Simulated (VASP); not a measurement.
# Gap, carriers and strain in GeI2 (P-3m1), part 8 of 11

Aim: the gap of GeI2, the masses at its band edges and their response to strain. The start is a cell from a database of measured crystal structures.

VASP 6.6.1, plane waves and PAW; the level of theory is named at each step.

So far, least gap on mesh and path (eV): step 3 (bands on a dense mesh, PBEsol) 1.80; step 5 (bands with spin-orbit coupling, PBEsol, spin-orbit coupling) 1.66; step 8 (bands on the mesh of the strain series, PBEsol) 1.80; step 10 (bands of the strained cell, strain hydrostatic -0.5 %, PBEsol) 1.78; step 14 (bands of the strained cell, strain along x -0.5 %, PBEsol) 1.79.

The database entry behind the starting cell has ideal inner coordinates that were not refined, so it need not match the best structure at ambient conditions.

## 16. Bands of the strained cell, strain along x 0.5 %

Level of this step: PBEsol; plane waves and PAW (Ge_d, I) (VASP).

Input file INCAR:

```
SYSTEM = GeI2
PREC = Accurate
ENCUT = 410
EDIFF = 1E-06
NELM = 100
ISMEAR = 0
SIGMA = 0.02
LREAL = .FALSE.
ALGO = Normal
GGA = PS
NBANDS = 27
LORBIT = 11
LWAVE = .FALSE.
LCHARG = .FALSE.
KPAR = 4
ISIF = 2
```

Input file POSCAR:

```
GeI2
1.0
    4.1506500362      0.0000000000      0.0000000000
   -2.0753250181      3.5766849490      0.0000000000
    0.0000000000      0.0000000000      6.7900000000
Ge I
1 2
Direct
    0.0000000000      0.0000000000      0.0000000000
    0.3338183833      0.6676367677      0.2576936553
    0.6661816167      0.3323632323      0.7423063447
```

Input file KPOINTS:

```
Automatic mesh
0
Gamma
8 8 4
0 0 0
```

Input file KPOINTS_OPT:

```
Line mode
16
Line-mode
Reciprocal
  0.00000000   0.00000000   0.00000000 GAMMA
  0.66833750  -0.33416875   0.00000000 X

  0.66833750  -0.33416875   0.00000000 X
  0.50000000   0.00000000   0.00000000 S

  0.50000000   0.00000000   0.00000000 S
  0.50000000   0.00000000   0.50000000 R

  0.50000000   0.00000000   0.50000000 R
  0.66833750  -0.33416875   0.50000000 A

  0.66833750  -0.33416875   0.50000000 A
  0.00000000   0.00000000   0.50000000 Z

  0.00000000   0.00000000   0.50000000 Z
  0.00000000   0.00000000   0.00000000 GAMMA

  0.00000000   0.00000000   0.00000000 GAMMA
  0.00000000   0.50000000   0.00000000 Y

  0.00000000   0.50000000   0.00000000 Y
  0.33166250   0.33416875   0.00000000 X1

  0.33166250   0.33416875   0.00000000 X1
  0.33166250   0.33416875   0.50000000 A1

  0.33166250   0.33416875   0.50000000 A1
  0.00000000   0.50000000   0.50000000 T

  0.00000000   0.50000000   0.50000000 T
  0.00000000   0.50000000   0.00000000 Y

  0.00000000   0.00000000   0.50000000 Z
  0.00000000   0.50000000   0.50000000 T
```

Potentials, in the order of the species: Ge_d and I (PBE family, release 64).

Started as:

```sh
$ mpirun -np 4 vasp_std
```

Output:

```text
[... set-up lines as in an earlier step ...]
 entering main loop
       N       E                     dE             d eps       ncg     rms          rms(c)
DAV:   1     0.202244588476E+03    0.20224E+03   -0.10589E+04  5312   0.137E+03
DAV:   2     0.208215367135E+02   -0.18142E+03   -0.16884E+03  4679   0.460E+02
DAV:   3    -0.815106945744E+01   -0.28973E+02   -0.28678E+02  5087   0.965E+01
DAV:   4    -0.942358002022E+01   -0.12725E+01   -0.12715E+01  5122   0.230E+01
[...]
DAV:  10    -0.942538006639E+01   -0.14708E-05   -0.27094E-05  5242   0.276E-02    0.145E-02
DAV:  11    -0.942538270938E+01   -0.26430E-05   -0.31355E-06  4692   0.102E-02    0.372E-03
DAV:  12    -0.942538309952E+01   -0.39014E-06   -0.36100E-07  3615   0.337E-03
   1 F= -.94253831E+01 E0= -.94253831E+01  d E =-.356110E-27
 Start KPOINTS_OPT (optional k-point list driver)
k-point batch [1-78\192]
       N       E                     dE             ncg
DAV:   1    -0.167957900750E+04   -0.53405E+05     5392
DAV:   2    -0.157407803424E+05   -0.14061E+05     4734
DAV:   3    -0.179127029232E+05   -0.21719E+04     5105
DAV:   4    -0.180068334931E+05   -0.94131E+02     5132
[...]
DAV:   8    -0.180096839064E+05   -0.56042E-04     4957
DAV:   9    -0.180096839092E+05   -0.27426E-05     3786
DAV:  10    -0.180096839096E+05   -0.44076E-06     3190
[...]
k-point batch [157-192\192]
       N       E                     dE             ncg
DAV:   1     0.325849313930E+05   -0.23459E+05     2470
DAV:   2     0.259843866127E+05   -0.66005E+04     2170
DAV:   3     0.249467517363E+05   -0.10376E+04     2368
DAV:   4     0.249010605393E+05   -0.45691E+02     2472
[...]
DAV:   8     0.248996798123E+05   -0.23355E-04     2288
DAV:   9     0.248996798112E+05   -0.11357E-05     1764
DAV:  10     0.248996798110E+05   -0.21996E-06     1429
```

It took 54 s on 4 MPI ranks of Intel Xeon 6975P-C (Granite Rapids), shared host; peak memory 1.3 GiB; 3.6 min of CPU time.

From OUTCAR (step 16):

```text
  Total        0.4350890      0.5474161      0.2487119      0.0000000      0.0165601      0.0000000
  in kB        6.9154768      8.7008471      3.9531250      0.0000000      0.2632123      0.0000000
  external PRESSURE =       6.5231497 kB  Pullay stress =       0.0000000 kB

 POSITION                                       TOTAL-FORCE (eV/Angst)
 -----------------------------------------------------------------------------------
      0.00000      0.00000      0.00000         0.000000      0.000000      0.000000
     -0.00000      2.38793      1.74974         0.000000      0.002105      0.001452
      2.07533      1.18876      5.04026        -0.000000     -0.002105     -0.001452
 -----------------------------------------------------------------------------------
    total drift:                               -0.000000     -0.000000      0.000000

  FREE ENERGIE OF THE ION-ELECTRON SYSTEM (eV)
  ---------------------------------------------------
  free  energy   TOTEN  =        -9.4253830995 eV

  energy  without entropy=       -9.4253830995  energy(sigma->0) =       -9.42538310

[... 2 parts as in an earlier step ...]

[... 1 further part left out ...]
[key lines of the parts left out:]
E-fermi :   3.8860
```

The run ends at a pressure of 0.65 GPa, with forces up to 0.0026 eV/Å.

## 17. Strained cell, atoms relaxed

Changes to INCAR since step 16:

```diff
@@ -10,3 +10,3 @@
 GGA = PS
-NBANDS = 27
+NBANDS = 20
 LORBIT = 11
@@ -15,2 +15,5 @@
 KPAR = 4
+IBRION = 2
+NSW = 30
 ISIF = 2
+EDIFFG = -0.003
```

Input file POSCAR:

```
GeI2
1.0
    4.1300000360      0.0000000000      0.0000000000
   -2.0650000180      3.5588015243      0.0000000000
    0.0000000000      0.0000000000      6.7900000000
Ge I
1 2
Direct
    0.0000000000      0.0000000000      0.0000000000
    0.3333333330      0.6666666670      0.2583347488
    0.6666666670      0.3333333330      0.7416652512
```

KPOINTS is that of step 16.

Started as:

```sh
$ mpirun -np 4 vasp_std
```

Output:

```text
[... set-up lines as in an earlier step ...]
 entering main loop
       N       E                     dE             d eps       ncg     rms          rms(c)
DAV:   1     0.191523028576E+03    0.19152E+03   -0.11295E+04  3652   0.182E+03
DAV:   2     0.156432336910E+02   -0.17588E+03   -0.16817E+03  3596   0.471E+02
DAV:   3    -0.844784986296E+01   -0.24091E+02   -0.23801E+02  3748   0.116E+02
DAV:   4    -0.941896123588E+01   -0.97111E+00   -0.97021E+00  3704   0.259E+01
[...]
DAV:  10    -0.941880508130E+01    0.84228E-06   -0.38640E-05  3696   0.553E-02    0.138E-02
DAV:  11    -0.941880853723E+01   -0.34559E-05   -0.50517E-06  3580   0.144E-02    0.249E-03
DAV:  12    -0.941880866789E+01   -0.13067E-06   -0.20485E-07  2396   0.411E-03
   1 F= -.94188087E+01 E0= -.94188087E+01  d E =-.941881E+01
[...]
2 F= -.94188665E+01 E0= -.94188665E+01  d E =-.577859E-04
[...]
3 F= -.94189498E+01 E0= -.94189498E+01  d E =-.141089E-03
[...]
4 F= -.94189506E+01 E0= -.94189506E+01  d E =-.141913E-03
[...]
5 F= -.94189527E+01 E0= -.94189527E+01  d E =-.210703E-05
 trial-energy change:   -0.000002  1 .order   -0.000002   -0.000003   -0.000002
 step:   4.8296(harm=  4.8296)  dis= 0.00083  next Energy=    -9.418954 (dE=-0.362E-05)
 reached required accuracy - stopping structural energy minimisation
```

Run time: 42 s. Hardware: 4 MPI ranks; peak memory 1 GiB.

OUTCAR, selected parts (step 17):

```text
  Total        0.6108406      0.7268011      0.2927651      0.0000000      0.0188018      0.0000000
  in kB        9.8065194     11.6681644      4.7000912      0.0000000      0.3018459      0.0000000
  external PRESSURE =       8.7249250 kB  Pullay stress =       0.0000000 kB

 POSITION                                       TOTAL-FORCE (eV/Angst)
 -----------------------------------------------------------------------------------
     -2.06500      3.55880      0.00000         0.000000      0.000000      0.000000
     -0.00000      2.37598      1.75847         0.000000      0.002155     -0.001398
      2.06500      1.18283      5.03153        -0.000000     -0.002155      0.001398
 -----------------------------------------------------------------------------------
    total drift:                                0.000000      0.000000     -0.000000

  FREE ENERGIE OF THE ION-ELECTRON SYSTEM (eV)
  ---------------------------------------------------
  free  energy   TOTEN  =        -9.4189526875 eV

  energy  without entropy=       -9.4189526875  energy(sigma->0) =       -9.41895269

[... 2 parts as in an earlier step ...]

[... 2 further parts left out ...]
[key lines of the parts left out:]
E-fermi :   3.9792
```

## 18. Bands of the strained cell

Changes to INCAR since step 17:

```diff
@@ -10,3 +10,3 @@
 GGA = PS
-NBANDS = 20
+NBANDS = 27
 LORBIT = 11
@@ -15,5 +15,2 @@
 KPAR = 4
-IBRION = 2
-NSW = 30
 ISIF = 2
-EDIFFG = -0.003
```

Input file POSCAR:

```
GeI2
1.0
    4.1300000360      0.0000000000      0.0000000000
   -2.0650000180      3.5588015243      0.0000000000
    0.0000000000      0.0000000000      6.7900000000
Ge I
1 2
Direct
    0.0000000000      0.0000000000      0.0000000000
    0.3338168071      0.6676336152      0.2589800669
    0.6661831929      0.3323663848      0.7410199331
```

KPOINTS is that of step 17.

Input file KPOINTS_OPT:

```
Line mode
16
Line-mode
Reciprocal
  0.00000000   0.00000000   0.00000000 GAMMA
  0.66834592  -0.33417296   0.00000000 X

  0.66834592  -0.33417296   0.00000000 X
  0.50000000   0.00000000   0.00000000 S

  0.50000000   0.00000000   0.00000000 S
  0.50000000   0.00000000   0.50000000 R

  0.50000000   0.00000000   0.50000000 R
  0.66834592  -0.33417296   0.50000000 A

  0.66834592  -0.33417296   0.50000000 A
  0.00000000   0.00000000   0.50000000 Z

  0.00000000   0.00000000   0.50000000 Z
  0.00000000   0.00000000   0.00000000 GAMMA

  0.00000000   0.00000000   0.00000000 GAMMA
  0.00000000   0.50000000   0.00000000 Y

  0.00000000   0.50000000   0.00000000 Y
  0.33165408   0.33417296   0.00000000 X1

  0.33165408   0.33417296   0.00000000 X1
  0.33165408   0.33417296   0.50000000 A1

  0.33165408   0.33417296   0.50000000 A1
  0.00000000   0.50000000   0.50000000 T

  0.00000000   0.50000000   0.50000000 T
  0.00000000   0.50000000   0.00000000 Y

  0.00000000   0.00000000   0.50000000 Z
  0.00000000   0.50000000   0.50000000 T
```

Started as:

```sh
$ mpirun -np 4 vasp_std
```

Output:

```text
[... set-up lines as in an earlier step ...]
 entering main loop
       N       E                     dE             d eps       ncg     rms          rms(c)
DAV:   1     0.200334330751E+03    0.20033E+03   -0.10511E+04  5344   0.136E+03
DAV:   2     0.201724245219E+02   -0.18016E+03   -0.16781E+03  4791   0.459E+02
DAV:   3    -0.818046876118E+01   -0.28353E+02   -0.28075E+02  5003   0.957E+01
DAV:   4    -0.941660944513E+01   -0.12361E+01   -0.12353E+01  5154   0.224E+01
[...]
DAV:  10    -0.941894985730E+01   -0.10128E-05   -0.28069E-05  5185   0.297E-02    0.143E-02
DAV:  11    -0.941895240792E+01   -0.25506E-05   -0.30477E-06  4659   0.986E-03    0.359E-03
DAV:  12    -0.941895274545E+01   -0.33753E-06   -0.32961E-07  3681   0.316E-03
   1 F= -.94189527E+01 E0= -.94189527E+01  d E =-.785632E-22
 Start KPOINTS_OPT (optional k-point list driver)
k-point batch [1-78\192]
       N       E                     dE             ncg
DAV:   1    -0.126034669581E+04   -0.52922E+05     5408
DAV:   2    -0.154814485955E+05   -0.14221E+05     4804
DAV:   3    -0.177056913746E+05   -0.22242E+04     5118
DAV:   4    -0.178050008715E+05   -0.99309E+02     5079
[...]
DAV:   8    -0.178080357137E+05   -0.72277E-04     4705
DAV:   9    -0.178080357158E+05   -0.21277E-05     3692
DAV:  10    -0.178080357162E+05   -0.40378E-06     3108
[...]
k-point batch [157-192\192]
       N       E                     dE             ncg
DAV:   1     0.331837445735E+05   -0.23165E+05     2507
DAV:   2     0.265838795475E+05   -0.65999E+04     2172
DAV:   3     0.255427090268E+05   -0.10412E+04     2410
DAV:   4     0.254969962780E+05   -0.45713E+02     2400
[...]
DAV:   8     0.254956082321E+05   -0.21279E-04     2220
DAV:   9     0.254956082311E+05   -0.10112E-05     1852
DAV:  10     0.254956082309E+05   -0.18667E-06     1484
```

It took 50 s on 4 MPI ranks; peak memory 1.3 GiB; 3.3 min of CPU time.

OUTCAR, selected parts (step 18):

```text
  Total        0.6151926      0.7298602      0.2958715      0.0000000      0.0180379      0.0000000
  in kB        9.8763864     11.7172759      4.7499611      0.0000000      0.2895830      0.0000000
  external PRESSURE =       8.7812078 kB  Pullay stress =       0.0000000 kB

 POSITION                                       TOTAL-FORCE (eV/Angst)
 -----------------------------------------------------------------------------------
      0.00000      0.00000      0.00000         0.000000      0.000000      0.000000
     -0.00000      2.37598      1.75847        -0.000000      0.002285     -0.001373
      2.06500      1.18283      5.03153         0.000000     -0.002285      0.001373
 -----------------------------------------------------------------------------------
    total drift:                               -0.000000     -0.000000     -0.000000

  FREE ENERGIE OF THE ION-ELECTRON SYSTEM (eV)
  ---------------------------------------------------
  free  energy   TOTEN  =        -9.4189527454 eV

  energy  without entropy=       -9.4189527454  energy(sigma->0) =       -9.41895275

[... 2 parts as in an earlier step ...]

[... 1 further part left out ...]
[key lines of the parts left out:]
E-fermi :   4.0265
```

Electronic bands along the path, in eV, zero at the valence-band top; v1 is the highest filled band, c1 the lowest empty one:

| point | v4 | v3 | v2 | v1 | c1 | c2 | c3 | c4 |
| --- | --- | --- | --- | --- | --- | --- | --- | --- |
| Γ | -1.35 | -1.33 | -1.25 | -1.23 | 2.10 | 2.55 | 2.57 | 6.27 |
| 0.53 of the way | -2.20 | -2.10 | -1.33 | -0.46 | 2.93 | 3.09 | 3.38 | 5.74 |
| X | -3.57 | -2.51 | -2.50 | -1.14 | 3.92 | 3.93 | 4.22 | 6.30 |
| 0.53 of the way | -3.33 | -2.39 | -2.02 | -0.81 | 3.19 | 3.21 | 4.22 | 4.92 |
| S | -2.83 | -2.51 | -1.26 | -0.79 | 2.26 | 3.00 | 4.19 | 4.25 |
| 0.53 of the way | -2.73 | -1.96 | -1.47 | -1.31 | 2.66 | 3.26 | 3.30 | 4.55 |
| R | -2.63 | -2.00 | -1.65 | -1.41 | 2.56 | 3.01 | 3.56 | 4.70 |
| 0.47 of the way | -3.17 | -1.62 | -1.56 | -0.81 | 2.65 | 2.99 | 3.38 | 5.37 |
| A | -3.91 | -1.47 | -1.47 | -0.34 | 2.62 | 2.63 | 3.36 | 7.00 |
| 0.47 of the way | -2.74 | -1.84 | -1.80 | -0.25 | 2.57 | 3.51 | 3.60 | 5.54 |
| Z | -1.45 | -1.08 | -1.06 | -0.01 | 1.79 | 2.35 | 2.37 | 5.90 |
| 0.47 of the way | -1.41 | -1.14 | -1.12 | -0.36 | 1.94 | 2.44 | 2.46 | 6.15 |
| Γ | -1.35 | -1.33 | -1.25 | -1.23 | 2.10 | 2.55 | 2.57 | 6.27 |
| 0.47 of the way | -2.29 | -1.32 | -1.08 | -0.36 | 2.25 | 2.88 | 3.25 | 5.27 |
| Y | -2.87 | -2.51 | -1.29 | -0.82 | 2.22 | 2.98 | 4.19 | 4.25 |
| 0.47 of the way | -3.35 | -2.40 | -2.03 | -0.83 | 3.15 | 3.16 | 4.22 | 4.89 |
| X1 | -3.57 | -2.51 | -2.50 | -1.14 | 3.92 | 3.93 | 4.22 | 6.30 |
| 0.47 of the way | -3.74 | -2.02 | -2.01 | -0.79 | 3.32 | 3.32 | 3.84 | 6.54 |
| A1 | -3.91 | -1.47 | -1.47 | -0.34 | 2.62 | 2.63 | 3.36 | 7.00 |
| 0.47 of the way | -3.28 | -1.61 | -1.54 | -0.72 | 2.66 | 2.89 | 3.38 | 5.55 |
| T | -2.67 | -2.00 | -1.68 | -1.42 | 2.56 | 2.97 | 3.54 | 4.70 |
| 0.47 of the way | -2.77 | -1.96 | -1.50 | -1.34 | 2.62 | 3.26 | 3.28 | 4.55 |
| Y | -2.87 | -2.51 | -1.29 | -0.82 | 2.22 | 2.98 | 4.19 | 4.25 |
| jump to Z | -1.45 | -1.08 | -1.06 | -0.01 | 1.79 | 2.35 | 2.37 | 5.90 |
| 0.47 of the way | -2.20 | -2.13 | -1.35 | -0.58 | 2.76 | 3.07 | 3.60 | 5.35 |
| T | -2.67 | -2.00 | -1.68 | -1.42 | 2.56 | 2.97 | 3.54 | 4.70 |

Of the projections kept (Ge, I), the largest for each band there; the rest of the weight can lie on other orbitals:

| point | v4 | v3 | v2 | v1 | c1 | c2 | c3 | c4 |
| --- | --- | --- | --- | --- | --- | --- | --- | --- |
| Γ | I 0.85 | I 0.83 | I 0.97 | I 0.97 | Ge 0.55 | Ge 0.68 | Ge 0.68 | I 0.61 |
| X | I 0.74 | I 0.96 | I 0.96 | I 0.72 | Ge 0.50 | I 0.51 | Ge 0.55 | I 0.87 |
| S | I 0.78 | I 0.87 | I 0.97 | I 0.79 | Ge 0.62 | Ge 0.61 | I 0.77 | I 0.52 |
| R | I 0.76 | I 0.87 | I 0.98 | I 0.79 | Ge 0.60 | I 0.55 | Ge 0.56 | I 0.67 |
| A | I 0.77 | I 0.97 | I 0.97 | I 0.74 | Ge 0.57 | Ge 0.58 | Ge 0.66 | I 0.96 |
| Z | I 0.85 | I 0.97 | I 0.97 | I 0.70 | Ge 0.67 | Ge 0.71 | Ge 0.71 | I 0.81 |

Between step 8 and this run (strain along y -0.5 %) the value for the least gap on mesh and path moves from 1.80 eV to 1.79 eV.

## 19. Strained cell, atoms relaxed

Changes to INCAR since step 18:

```diff
@@ -10,3 +10,3 @@
 GGA = PS
-NBANDS = 27
+NBANDS = 20
 LORBIT = 11
@@ -15,2 +15,5 @@
 KPAR = 4
+IBRION = 2
+NSW = 30
 ISIF = 2
+EDIFFG = -0.003
```

Input file POSCAR:

```
GeI2
1.0
    4.1300000360      0.0000000000      0.0000000000
   -2.0650000180      3.5945683737      0.0000000000
    0.0000000000      0.0000000000      6.7900000000
Ge I
1 2
Direct
    0.0000000000      0.0000000000      0.0000000000
    0.3333333330      0.6666666670      0.2583347488
    0.6666666670      0.3333333330      0.7416652512
```

KPOINTS is that of step 18.

Started as:

```sh
$ mpirun -np 4 vasp_std
```

Output:

```text
[... set-up lines as in an earlier step ...]
 entering main loop
       N       E                     dE             d eps       ncg     rms          rms(c)
DAV:   1     0.190467149252E+03    0.19047E+03   -0.11410E+04  3664   0.180E+03
DAV:   2     0.154844978118E+02   -0.17498E+03   -0.16763E+03  3624   0.475E+02
DAV:   3    -0.844601102897E+01   -0.23931E+02   -0.23702E+02  3720   0.115E+02
DAV:   4    -0.942927562820E+01   -0.98326E+00   -0.98239E+00  3720   0.262E+01
[...]
DAV:  10    -0.942524742808E+01    0.47889E-07   -0.34522E-05  3640   0.510E-02    0.144E-02
DAV:  11    -0.942525087681E+01   -0.34487E-05   -0.49486E-06  3572   0.141E-02    0.356E-03
DAV:  12    -0.942525102013E+01   -0.14332E-06   -0.24155E-07  2384   0.411E-03
   1 F= -.94252510E+01 E0= -.94252510E+01  d E =-.942525E+01
[...]
2 F= -.94253036E+01 E0= -.94253036E+01  d E =-.525916E-04
[...]
3 F= -.94253857E+01 E0= -.94253857E+01  d E =-.134698E-03
[...]
4 F= -.94253886E+01 E0= -.94253886E+01  d E =-.137544E-03
[...]
5 F= -.94253907E+01 E0= -.94253907E+01  d E =-.209175E-05
 trial-energy change:   -0.000002  1 .order   -0.000002   -0.000002   -0.000002
 step:   4.8578(harm=  4.8578)  dis= 0.00080  next Energy=    -9.425392 (dE=-0.336E-05)
 reached required accuracy - stopping structural energy minimisation
```

Elapsed: 33 s, on 4 MPI ranks; peak memory 1 GiB.

Parts of OUTCAR (step 19):

```text
  Total        0.5437005      0.4287634      0.2435510      0.0000000     -0.0174076      0.0000000
  in kB        8.6417909      6.8149350      3.8710964      0.0000000     -0.2766838      0.0000000
  external PRESSURE =       6.4426074 kB  Pullay stress =       0.0000000 kB

 POSITION                                       TOTAL-FORCE (eV/Angst)
 -----------------------------------------------------------------------------------
      0.00000      0.00000      0.00000        -0.000000      0.000000      0.000000
     -0.00000      2.39293      1.74975         0.000000     -0.002012      0.001375
      2.06500      1.20163      5.04025         0.000000      0.002012     -0.001375
 -----------------------------------------------------------------------------------
    total drift:                               -0.000000      0.000000      0.000000

  FREE ENERGIE OF THE ION-ELECTRON SYSTEM (eV)
  ---------------------------------------------------
  free  energy   TOTEN  =        -9.4253906557 eV

  energy  without entropy=       -9.4253906557  energy(sigma->0) =       -9.42539066

[... 2 parts as in an earlier step ...]

[... 2 further parts left out ...]
[key lines of the parts left out:]
E-fermi :   3.8752
```

(Continued in part 9 of 11.)

[Lines on the potential files, build, host, timing and source positions are cut from VASP's logs without a mark.]

[Logs are printed without paths, hosts, clocks, repeated set-up lines and the standing remarks that a program may print on its own settings, such as how far it seeks lower states.]

[Hosts, paths, dates, database ids (printed as entryN), source tags and the programs' standing remarks are cut or masked in the printed files.]

[In band tables of VASP the shares of atoms and orbitals are scaled to a sum of 1 inside the atoms' spheres.]

[Gaps and slopes under strain along one axis are those of the sampled path and mesh points; where strain splits equal valleys, another of them can be the edge.]
